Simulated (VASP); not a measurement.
# Si8Mo4S in VASP: single point with PBEsol

Aim: the single point of Si8Mo4S with PBEsol.

All numbers are computed with VASP 6.6.1; they aren't measurements. Logs are shortened: lines on timing, memory, paths and dates and some standing lists are left out, and cuts for length are marked.

**1. The cell of the first run**

The cell holds a slab with vacuum, 13 atoms: a = 4.511 Å, b = 4.515 Å, c = 25.767 Å, α = 90.00°, β = 90.00°, γ = 119.98°.

**2. Single point, PBEsol**

INCAR

```
ALGO     = Normal         # electronic algorithm
DIPOL    = 0.5 0.5 0.477
EDIFF    = 1E-6           # SCF threshold, eV
ENCUT    = 520            # plane-wave cutoff, eV
GGA      = PS             # functional
IDIPOL   = 3            
ISIF     = 2              # what is computed and relaxed
ISMEAR   = 0              # smearing method
LASPH    = T              # aspherical terms in the spheres
LCHARG   = F              # write CHGCAR
LDIPOL   = T            
LREAL    = F              # projectors in reciprocal space
LWAVE    = F              # write WAVECAR
NBANDS   = 59             # bands
NELM     = 60             # most SCF steps
PREC     = Accurate       # precision mode
SIGMA    = 0.1            # smearing width, eV
```

KPOINTS

```
k-points
0
Gamma
  9 9 1
```

POSCAR

```
Si8Mo4S
1.0
    4.5114405025      0.0000000000      0.0000000000
   -2.2557202513      3.9106920066      0.0000000000
    0.0000000000      0.0000000000     25.7671607538
Si Mo S
8 4 1
Direct
    0.1649403354      0.3298806707      0.3298772449
    0.8350596646      0.6701193293      0.3298772449
    0.6649403354      0.3298806707      0.4174196899
    0.3350596646      0.6701193293      0.4174196899
    0.1647593387      0.3295186774      0.5058003936
    0.8352406613      0.6704813226      0.5058003936
    0.6626284186      0.3252568372      0.5924683901
    0.3373715814      0.6747431628      0.5924683901
    0.5000000000      0.0000000000      0.3298772449
    0.0000000000      0.0000000000      0.4174196899
    0.5000000000      0.0000000000      0.5039821501
    0.0000000000      0.0000000000      0.5887365158
    1.4126284186      0.8252568372      0.6685411015
```

Potentials or basis: VASP PAW PBE potentials, release 64 (Si, Mo_sv, S).

Launch:

```console
$ cat potpaw_PBE.64/Si/POTCAR potpaw_PBE.64/Mo_sv/POTCAR potpaw_PBE.64/S/POTCAR > POTCAR
$ mpirun -np 1 vasp_std > vasp.out
```

OUTCAR:

```text
EDIFF = 1E-6
   ENCUT = 520
   GGA = PS
   ISIF = 2
   ISMEAR = 0
   LASPH = T
   LREAL = F
   NELM = 60
   PREC = Accurate

 ion  position               nearest neighbor table
   1  0.165  0.330  0.330-   2 2.58   9 2.60   9 2.60  10 2.60   2 2.62   2 2.62   4 2.62   9 2.62

   2  0.835  0.670  0.330-   1 2.58   9 2.60   9 2.60  10 2.60   1 2.62   1 2.62   3 2.62   9 2.62

   3  0.665  0.330  0.417-  11 2.58   4 2.58  10 2.60  10 2.60   9 2.60   4 2.62   4 2.62   2 2.62
                            10 2.62   6 2.64
   4  0.335  0.670  0.417-  11 2.58   3 2.58  10 2.60  10 2.60   9 2.60   3 2.62   3 2.62   1 2.62
                            10 2.62   5 2.64
   5  0.165  0.330  0.506-  12 2.50   6 2.58  11 2.60  11 2.60   8 2.61  10 2.62   6 2.62   6 2.62
                            11 2.62   4 2.64
   6  0.835  0.670  0.506-  12 2.50   5 2.58  11 2.60  11 2.60   7 2.61  10 2.62   5 2.62   5 2.62
                            11 2.62   3 2.64
   7  0.663  0.325  0.592-   8 2.54  12 2.59  12 2.59   6 2.61  11 2.61   8 2.64   8 2.64  12 2.64
                            13 2.77
   8  0.337  0.675  0.592-  13 2.05   7 2.54  12 2.59  12 2.59   5 2.61  11 2.61   7 2.64   7 2.64
                            12 2.64
   9  0.500  0.000  0.330-   1 2.60   2 2.60   1 2.60   2 2.60   4 2.60   3 2.60   1 2.62   2 2.62
                            10 3.19  10 3.19
  10  0.000  0.000  0.417-   3 2.60   4 2.60   3 2.60   4 2.60   2 2.60   1 2.60   6 2.62   5 2.62
                             3 2.62   4 2.62  11 3.17  11 3.17   9 3.19   9 3.19
  11  0.500  0.000  0.504-   3 2.58   4 2.58   5 2.60   6 2.60   6 2.60   5 2.60   8 2.61   7 2.61
                             5 2.62   6 2.62  12 3.14  12 3.14  10 3.17  10 3.17
  12  0.000  0.000  0.589-   5 2.50   6 2.50   7 2.59   8 2.59   8 2.59   7 2.59   7 2.64   8 2.64
                            13 3.13  13 3.13  11 3.14  11 3.14
  13  0.413  0.825  0.669-   8 2.05   7 2.77  12 3.13  12 3.13

  LATTYP: Found a base centered orthorhombic cell.
 ALAT       =     4.5114405025
 B/A-ratio  =     1.7336777486
 C/A-ratio  =     5.7115151446

  Lattice vectors:

 A1 = (   2.2557202513,  -3.9106920066,   0.0000000000)
 A2 = (   2.2557202512,   3.9106920066,   0.0000000000)
 A3 = (   0.0000000000,   0.0000000000,  25.7671607538)

Analysis of symmetry for initial positions (statically):
=====================================================================
 Subroutine PRICEL returns:
 Original cell was already a primitive cell.

 Routine SETGRP: Setting up the symmetry group for a
 base centered orthorhombic supercell.

 Subroutine GETGRP returns: Found  2 space group operations
 (whereof  2 operations were pure point group operations)
 out of a pool of  8 trial point group operations.

The static configuration has the point symmetry C_1h.

Analysis of symmetry for dynamics (positions and initial velocities):
=====================================================================
 Subroutine PRICEL returns:
 Original cell was already a primitive cell.

 Routine SETGRP: Setting up the symmetry group for a
 base centered orthorhombic supercell.

 Subroutine GETGRP returns: Found  2 space group operations
 (whereof  2 operations were pure point group operations)
 out of a pool of  8 trial point group operations.

The dynamic configuration has the point symmetry C_1h.

 Subroutine INISYM returns: Found  2 space group operations
 (whereof  2 operations are pure point group operations),
 and found     1 'primitive' translations

----------------------------------------------------------------------------------------

                                     Primitive cell

  volume of cell :     454.6063

  direct lattice vectors                    reciprocal lattice vectors
     4.511440503  0.000000000  0.000000000     0.221658692  0.127854610  0.000000000
    -2.255720251  3.910692007  0.000000000     0.000000000  0.255709219  0.000000000
     0.000000000  0.000000000 25.767160754     0.000000000  0.000000000  0.038809088

  length of vectors
     4.511440503  4.514619123 25.767160754     0.255889384  0.255709219  0.038809088

  position of ions in fractional coordinates (direct lattice)
     0.164940335  0.329880671  0.329877245
     0.835059665  0.670119329  0.329877245
     0.664940335  0.329880671  0.417419690
     0.335059665  0.670119329  0.417419690
     0.164759339  0.329518677  0.505800394
[... 48 lines left out ...]

 Found     25 irreducible k-points:

 Following reciprocal coordinates:
            Coordinates               Weight
  0.000000  0.000000  0.000000      1.000000
  0.111111 -0.000000  0.000000      4.000000
  0.222222 -0.000000  0.000000      4.000000
  0.333333  0.000000  0.000000      4.000000
  0.444444 -0.000000  0.000000      4.000000
  0.000000  0.111111  0.000000      2.000000
[... 16 lines left out ...]
  0.333333  0.333333  0.000000      2.000000
  0.000000  0.444444  0.000000      2.000000
   k-points           NKPTS =     25   k-points in BZ     NKDIM =     25   number of bands    NBANDS=     59
   number of dos      NEDOS =    301   number of ions     NIONS =     13
   total plane-waves  NPLWV = 248832
   dimension x,y,z NGX =    36 NGY =   36 NGZ =  192
   dimension x,y,z NGXF=    72 NGYF=   72 NGZF=  384
   ions per type =               8   4   1
   NGX,Y,Z   is equivalent  to a cutoff of  13.27, 13.26, 12.39 a.u.
   NGXF,Y,Z  is equivalent  to a cutoff of  26.53, 26.51, 24.78 a.u.
 SYSTEM =  unknown system
   PREC   = accura    normal or accurate (medium, high low for compatibility)
   ISTART =      0    job   : 0-new  1-cont  2-samecut
   ICHARG =      2    charge: 1-file 2-atom 10-const
   ISPIN  =      1    spin polarized calculation?
   LNONCOLLINEAR =      F non collinear calculations
   LSORBIT =      F    spin-orbit coupling
   LASPH  =      T    aspherical Exc in radial PAW
   ENCUT  =  520.0 eV  38.22 Ry    6.18 a.u.   8.39  8.39 47.91*2*pi/ulx,y,z
   NELM   =     60;   NELMIN=  2; NELMDL= -5     # of ELM steps
   EDIFF  = 0.1E-05   stopping-criterion for ELM
   LREAL  =      F    real-space projection
   EDIFFG = 0.1E-04   stopping-criterion for IOM
   NSW    =      0    number of steps for IOM
   IBRION =     -1    ionic relax: 0-MD 1-quasi-New 2-CG
   NFREE  =      0    steps in history (QN), initial steepest desc. (CG)
   ISIF   =      2    stress and relaxation
   ISYM   =      2    0-nonsym 1-usesym 2-fastsym
   POTIM  = 0.5000    time-step for ionic-motion
   TEBEG  =    0.0;   TEEND  =   0.0 temperature during run
   PSTRESS=    0.0 pullay stress
   NELECT =      94.0000    total number of electrons
   NUPDOWN=      -1.0000    fix difference up-down
   EMIN   =  10.00;   EMAX   =-10.00  energy-range for DOS
   EFERMI =   0.00;   METHOD = LEGACY
   ISMEAR =     0;   SIGMA  =   0.10  broadening in eV -4-tet -1-fermi 0-gaus
   EFERMI_NEDOS =   21; number of points for ismear=-14 and -15
   IALGO  =     38    algorithm
   IMIX   =      4    mixing-type and parameters
     AMIX     =   0.40;   BMIX     =  1.00
     AMIX_MAG =   1.60;   BMIX_MAG =  1.00
  volume/ion in A,a.u.               =      34.97       235.99
  Fermi-wavevector in a.u.,A,eV,Ry     =   0.968068  1.829382 12.750764  0.937155
  Thomas-Fermi vector in A             =   2.098006
   LORBIT       =      0    0 simple, 1 ext, 2 COOP (PROOUT), +10 PAW based schemes
   GGA     = PS    functional components
   LHFCALC =     F    Hartree Fock is set to
   AEXX    =    0.0000 exact exchange contribution
   IVDW    =     0    specifies the selected vdW correction
   LEPSILON=     F    determine dielectric tensor
   LRPA    =     F    only Hartree local field effects (RPA)
 non-spin polarized calculation
 Gauss-broadening in eV      SIGMA  =   0.10
  energy-cutoff  :      520.00
  volume of cell :      454.61
 maximum number of plane-waves:     12317
 NGX is ok and might be reduce to    36
   NGX = 17   NGY = 17   NGZ = 95

 dipolmoment           0.000000      0.000000     -0.267974 electrons x Angstroem

 number of electron      93.9999995 magnetization

 dipolmoment           0.000000      0.000000      0.074483 electrons x Angstroem

 Free energy of the ion-electron system (eV)
  ---------------------------------------------------
  ext. energy  EPLUGINS =         0.00000000
  ---------------------------------------------------
  free energy    TOTEN  =      -100.20913071 eV

  energy without entropy =     -100.18407202  energy(sigma->0) =     -100.19660137

 E-fermi :   1.8388     XC(G=0):  -5.5557

 val. band max:        1.8362931967   @ k =  -0.3333   0.1111   0.0000
 cond. band min:       1.8420938748   @ k =   0.0000   0.1111   0.0000
 fundamental gap:      0.0058006781
 Fermi energy:         1.8388447407

 k-point     1 :       0.0000    0.0000    0.0000
  band No.  band energies     occupation
      1     -58.7602      2.00000
      2     -58.7030      2.00000
      3     -58.6745      2.00000
      4     -58.5526      2.00000
      5     -33.0903      2.00000
      6     -33.0769      2.00000
[... 1477 lines left out ...]
     58       4.6873      0.00000
     59       4.9053      0.00000

 [... further k-points ...]

------------------------ aborting loop because EDIFF is reached ----------------------------------------

 vacuum level on the upper side and lower side of the slab       (xc-potential included)         0.093        -0.666

  FORCE on cell =-STRESS in cart. coord.  units (eV):
  Direction    XX          YY          ZZ          XY          YZ          ZX
  --------------------------------------------------------------------------------------
  -------------------------------------------------------------------------------------
  Total       -5.9719400     -1.1405651     -2.8143887      0.0000000      2.7869216     -0.0000000
  in kB      -21.0470194     -4.0197149     -9.9188026      0.0000000      9.8219999     -0.0000000
  external PRESSURE =     -11.6618456 kB  Pullay stress =       0.0000000 kB

 VOLUME and BASIS-vectors are now :
 -----------------------------------------------------------------------------
  energy-cutoff  :      520.00
  volume of cell :      454.61
      direct lattice vectors                 reciprocal lattice vectors
     4.511440503  0.000000000  0.000000000     0.221658692  0.127854610  0.000000000
    -2.255720251  3.910692007  0.000000000     0.000000000  0.255709219  0.000000000
     0.000000000  0.000000000 25.767160754     0.000000000  0.000000000  0.038809088

 POSITION                                       TOTAL-FORCE (eV/Angst)
 -----------------------------------------------------------------------------------
      0.00000      1.29006      8.50000         0.000000     -0.089613     -0.138782
      2.25572      2.62063      8.50000        -0.000000      0.100817     -0.127712
      2.25572      1.29006     10.75572         0.000000     -0.120428     -0.501862
     -0.00000      2.62063     10.75572        -0.000000      0.144341     -0.511569
     -0.00000      1.28865     13.03304        -0.000000      0.042045     -0.270067
      2.25572      2.62205     13.03304         0.000000     -0.053414     -0.018200
      2.25572      1.27198     15.26623        -0.000000      0.886056     -0.353471
     -0.00000      2.63871     15.26623         0.000000     -2.110335     -1.112890
      2.25572      0.00000      8.50000         0.000000     -0.012066      1.273686
      0.00000      0.00000     10.75572         0.000000     -0.017011     -0.029395
      2.25572      0.00000     12.98619        -0.000000      0.051408      0.503555
      0.00000      0.00000     15.17007         0.000000     -0.289238      1.299505
     -0.00000      3.22733     17.22641        -0.000000      1.467437     -0.012798
 -----------------------------------------------------------------------------------
    total drift:                               -0.000000      0.000032     -0.000559

  FREE ENERGIE OF THE ION-ELECTRON SYSTEM (eV)
  ---------------------------------------------------
  free  energy   TOTEN  =      -100.2091307066 eV

  energy  without entropy=     -100.1840720242  energy(sigma->0) =     -100.19660137

 vacuum level on the upper side and lower side of the slab         6.473         5.716
```

Run time: 34 min. Hardware: 1 thread of Intel Xeon Platinum 8488C (Sapphire Rapids), shared host; peak memory 0.84 GiB.

Results:

| Quantity | Value |
| --- | --- |
| Free energy | -100.2091 eV |
| Largest force | 2.386 eV/Å |
| Band gap on the k mesh | zero (bands 47 and 48 overlap by 0.58 eV) |

Forces in eV/Å, atoms in the order of the input:
```
Si   0.000 -0.090 -0.139
Si   0.000  0.101 -0.128
Si   0.000 -0.120 -0.502
Si   0.000  0.144 -0.512
Si   0.000  0.042 -0.270
Si   0.000 -0.053 -0.018
Si   0.000  0.886 -0.353
Si   0.000 -2.110 -1.113
Mo   0.000 -0.012  1.274
Mo   0.000 -0.017 -0.029
Mo   0.000  0.051  0.504
Mo   0.000 -0.289  1.300
S    0.000  1.467 -0.013
```

Levels at points of the mesh, in eV from the Fermi level:
| k point | band 44 | band 45 | band 46 | band 47 | band 48 | band 49 | band 50 | band 51 |
| --- | --- | --- | --- | --- | --- | --- | --- | --- |
| (0.00, 0.00, 0.00) | -1.24 | -0.39 | 0.18 | 0.30 | 0.47 | 0.57 | 0.70 | 1.04 |

Caveat: the PAW data sets were made with another functional, which shifts forces and pressure a little.
